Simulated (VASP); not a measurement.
# Nb4GaSe8: structure and properties in VASP, part 2 of 2

What structure and properties does PBEsol give Nb4GaSe8, and how near are they to the measured ones? The start is a cell from a database of measured crystal structures.

VASP 6.6.1, plane waves and PAW; the level of theory is named at each step.

Still holding for the runs below: This run has no spin polarisation. Its electron count is odd, so without a moment it is a metal by construction.

So far. Step 5 (Bands along the symmetry lines (PBEsol)): There is no gap at this level. Step 6 (Total and projected DOS (PBEsol)): The finer mesh and the other smearing move the Fermi level by +0.03 eV from the 4×4×4 run, a small shift, which tests the Fermi level alone. Of the states within 0.3 eV of the Fermi level, the largest shares in the PAW spheres are Nb d 61 % and Se p 8 %. The rest lies in smaller channels or between the spheres.

### 8. Bands along the symmetry lines (TB-mBJ)

This step: TB-mBJ; plane waves and PAW (Nb_sv, Ga_d, Se) (VASP 6.6.1).

Levels along the symmetry lines show where the bands peak and cross; KPOINTS_OPT computes them in the converged potential. TB-mBJ is a local potential fitted to gaps: it costs far less than a hybrid but gives no energy.

INCAR

```
SYSTEM = Nb4GaSe8
PREC = Accurate
ENCUT = 400
EDIFF = 1E-06
NELM = 150
ISMEAR = 0
SIGMA = 0.05
LREAL = .FALSE.
ALGO = Normal
METAGGA = MBJ
LASPH = .TRUE.
NBANDS = 87
LORBIT = 11
LWAVE = .FALSE.
LCHARG = .FALSE.
KPAR = 8
```

POSCAR

```
Nb4GaSe8
1.0
    0.0000000000      5.1783004185      5.1783004185
    5.1783004185      0.0000000000      5.1783004185
    5.1783004185      5.1783004185      0.0000000000
Nb Ga Se
4 1 8
Direct
    0.3969568756      0.3969568756      0.3969568756
    0.8091293732      0.3969568756      0.3969568756
    0.3969568756      0.3969568756      0.8091293732
    0.3969568756      0.8091293732      0.3969568756
    0.0000000000      0.0000000000      0.0000000000
    0.6361104527      0.6361104527      0.6361104527
    0.0916686420      0.6361104527      0.6361104527
    0.6361104527      0.6361104527      0.0916686420
    0.6361104527      0.0916686420      0.6361104527
    0.1353141680      0.1353141680      0.1353141680
    0.5940574959      0.1353141680      0.1353141680
    0.1353141680      0.1353141680      0.5940574959
    0.1353141680      0.5940574959      0.1353141680
```

KPOINTS

```
Automatic mesh
0
Gamma
4 4 4
0 0 0
```

KPOINTS_OPT

```
Line mode
12
Line-mode
Reciprocal
  0.00000000   0.00000000   0.00000000 GAMMA
  0.50000000   0.00000000   0.50000000 X

  0.50000000   0.00000000   0.50000000 X
  0.50000000   0.25000000   0.75000000 W

  0.50000000   0.25000000   0.75000000 W
  0.37500000   0.37500000   0.75000000 K

  0.37500000   0.37500000   0.75000000 K
  0.00000000   0.00000000   0.00000000 GAMMA

  0.00000000   0.00000000   0.00000000 GAMMA
  0.50000000   0.50000000   0.50000000 L

  0.50000000   0.50000000   0.50000000 L
  0.62500000   0.25000000   0.62500000 U

  0.62500000   0.25000000   0.62500000 U
  0.50000000   0.25000000   0.75000000 W

  0.50000000   0.25000000   0.75000000 W
  0.50000000   0.50000000   0.50000000 L

  0.50000000   0.50000000   0.50000000 L
  0.37500000   0.37500000   0.75000000 K

  0.62500000   0.25000000   0.62500000 U
  0.50000000   0.00000000   0.50000000 X
```

The projector-augmented-wave data sets are Nb_sv, Ga_d and Se (PBE family, release 64).

On the command line:

```sh
$ mpirun -np 8 vasp_std
```

Elapsed: 3.9 min, on 8 MPI ranks of Intel Xeon 6975P-C (Granite Rapids), shared host; peak memory 4 GiB; 31 min of CPU time.

This functional is a potential without an energy, so its energies, forces and stress mean nothing and are not read.

Numbers from this step:

```
SCF cycles           : 68
bands                : 87
irreducible k-points : 8
Fermi energy         : 6.420 eV
```

The electronic bands at the labelled points (eV, zero at the Fermi level; # counts the bands kept):

```tsv
point	#25	#26	#27	#28	#29	#30	#31	#32
Γ	-1.23	-1.06	-1.06	0.10	0.10	0.10	1.18	2.23
0.45 of the way	-1.54	-0.85	-0.72	-0.04	0.25	0.25	1.45	2.10
X	-1.44	-0.54	-0.54	-0.20	0.31	0.31	1.44	1.92
0.45 of the way	-1.27	-0.57	-0.53	-0.13	0.26	0.30	1.55	1.95
W	-1.11	-0.63	-0.53	-0.04	0.17	0.28	1.76	1.99
0.55 of the way	-1.17	-0.61	-0.54	-0.05	0.20	0.28	1.67	1.96
K	-1.24	-0.59	-0.56	-0.06	0.23	0.26	1.62	1.94
0.55 of the way	-1.48	-0.77	-0.76	0.13	0.14	0.24	1.35	1.98
Γ	-1.23	-1.06	-1.06	0.10	0.10	0.10	1.18	2.23
0.45 of the way	-1.42	-0.82	-0.82	0.16	0.16	0.16	1.28	2.02
L	-1.51	-0.68	-0.68	0.15	0.18	0.18	1.28	2.00
0.45 of the way	-1.35	-0.66	-0.63	0.06	0.18	0.23	1.47	1.98
U	-1.24	-0.59	-0.56	-0.06	0.23	0.26	1.62	1.94
0.45 of the way	-1.17	-0.61	-0.54	-0.05	0.20	0.28	1.67	1.96
W	-1.11	-0.63	-0.53	-0.04	0.17	0.28	1.76	1.99
0.45 of the way	-1.25	-0.66	-0.59	0.03	0.17	0.25	1.57	1.98
L	-1.51	-0.68	-0.68	0.15	0.18	0.18	1.28	2.00
0.45 of the way	-1.35	-0.66	-0.63	0.06	0.18	0.23	1.47	1.98
K	-1.24	-0.59	-0.56	-0.06	0.23	0.26	1.62	1.94
jump to U	-1.24	-0.59	-0.56	-0.06	0.23	0.26	1.62	1.94
0.55 of the way	-1.35	-0.55	-0.54	-0.16	0.29	0.30	1.49	1.93
X	-1.44	-0.54	-0.54	-0.20	0.31	0.31	1.44	1.92
```

Of the projections kept (Nb, Ga, Se), the largest for each band there; the rest of the weight can lie on other orbitals:

```tsv
point	#25	#26	#27	#28	#29	#30	#31	#32
Γ	Se 0.84	Nb 0.87	Nb 0.87	Nb 0.88	Nb 0.88	Nb 0.88	Se 0.47	Nb 0.77
X	Nb 0.70	Nb 0.85	Nb 0.74	Nb 0.86	Nb 0.85	Nb 0.85	Nb 0.84	Nb 0.85
W	Nb 0.58	Nb 0.82	Nb 0.83	Nb 0.90	Nb 0.83	Nb 0.86	Nb 0.73	Nb 0.86
K	Nb 0.63	Nb 0.78	Nb 0.85	Nb 0.88	Nb 0.87	Nb 0.84	Nb 0.75	Nb 0.87
Γ	Se 0.84	Nb 0.87	Nb 0.87	Nb 0.88	Nb 0.88	Nb 0.88	Se 0.47	Nb 0.77
L	Nb 0.73	Nb 0.84	Nb 0.84	Nb 0.83	Nb 0.89	Nb 0.89	Nb 0.38	Nb 0.83
```

There is no gap at this level.

### 9. What came out

```json
{
 "relaxed volume": "21.36 Å³/atom",
 "relaxed conventional cell a, b, c": "10.357, 10.357, 10.357 Å",
 "space group after relaxing, within 0.02 Å": "F-43m (No. 216)",
 "band gap": "none, a metal",
 "DOS at the Fermi level": "9.19 states/eV/cell",
 "band gap (TB-mBJ)": "none, a metal"
}
```

In words: With PBEsol, Nb4GaSe8 relaxes to 21.36 Å³/atom in space group F-43m (held by the symmetry of the run) and comes out as a metal. Against the listed cell the volume lies -1.8 %. Bands along the symmetry lines (PBEsol): Of the bands kept, 1 crosses the Fermi level on this path. Bands along the symmetry lines (TB-mBJ): Of the bands kept, 1 crosses the Fermi level on this path. The other levels ran on the cell relaxed with PBEsol, and without spin-orbit coupling unless named. Spin-orbit coupling is left out; it would split some degenerate bands. The k-sampling is coarse for a metal, so the Fermi level, pressures and the shape of the cell carry errors. With an odd electron count and no spin the cell is a metal by construction. No search among competing phases was made, and a listed structure need not be the one stable at ambient conditions. All values are for a static lattice at zero temperature.

Calculation against experiment:

| quantity | measured | PBEsol |
| --- | --- | --- |
| lattice constant a (Å) | 10.4143 | 10.357 (-0.6 %) |

Measured values from arxiv:2401.03803 (2024).

Verdict: The lattice constant a is off by -0.6 %: good agreement. The grades are ours: good and fair within 0.7 and 1.5 % for the lattice constant a. Zero-point motion and thermal expansion (measured at up to 70 K) are not in the computed lattice constants.

[Lines on the potential files, build, host, timing and source positions are cut from VASP's logs without a mark.]

[Logs are printed without paths, hosts, clocks, repeated set-up lines and the standing remarks that a program may print on its own settings, such as how far it seeks lower states.]

[Hosts, paths, dates, database ids (printed as entryN), source tags and the programs' standing remarks are cut or masked in the printed files.]

[A measured line is paired with the nearest computed mode of its activity, which favours agreement.]

[In band tables of VASP the shares of atoms and orbitals are scaled to a sum of 1 inside the atoms' spheres.]
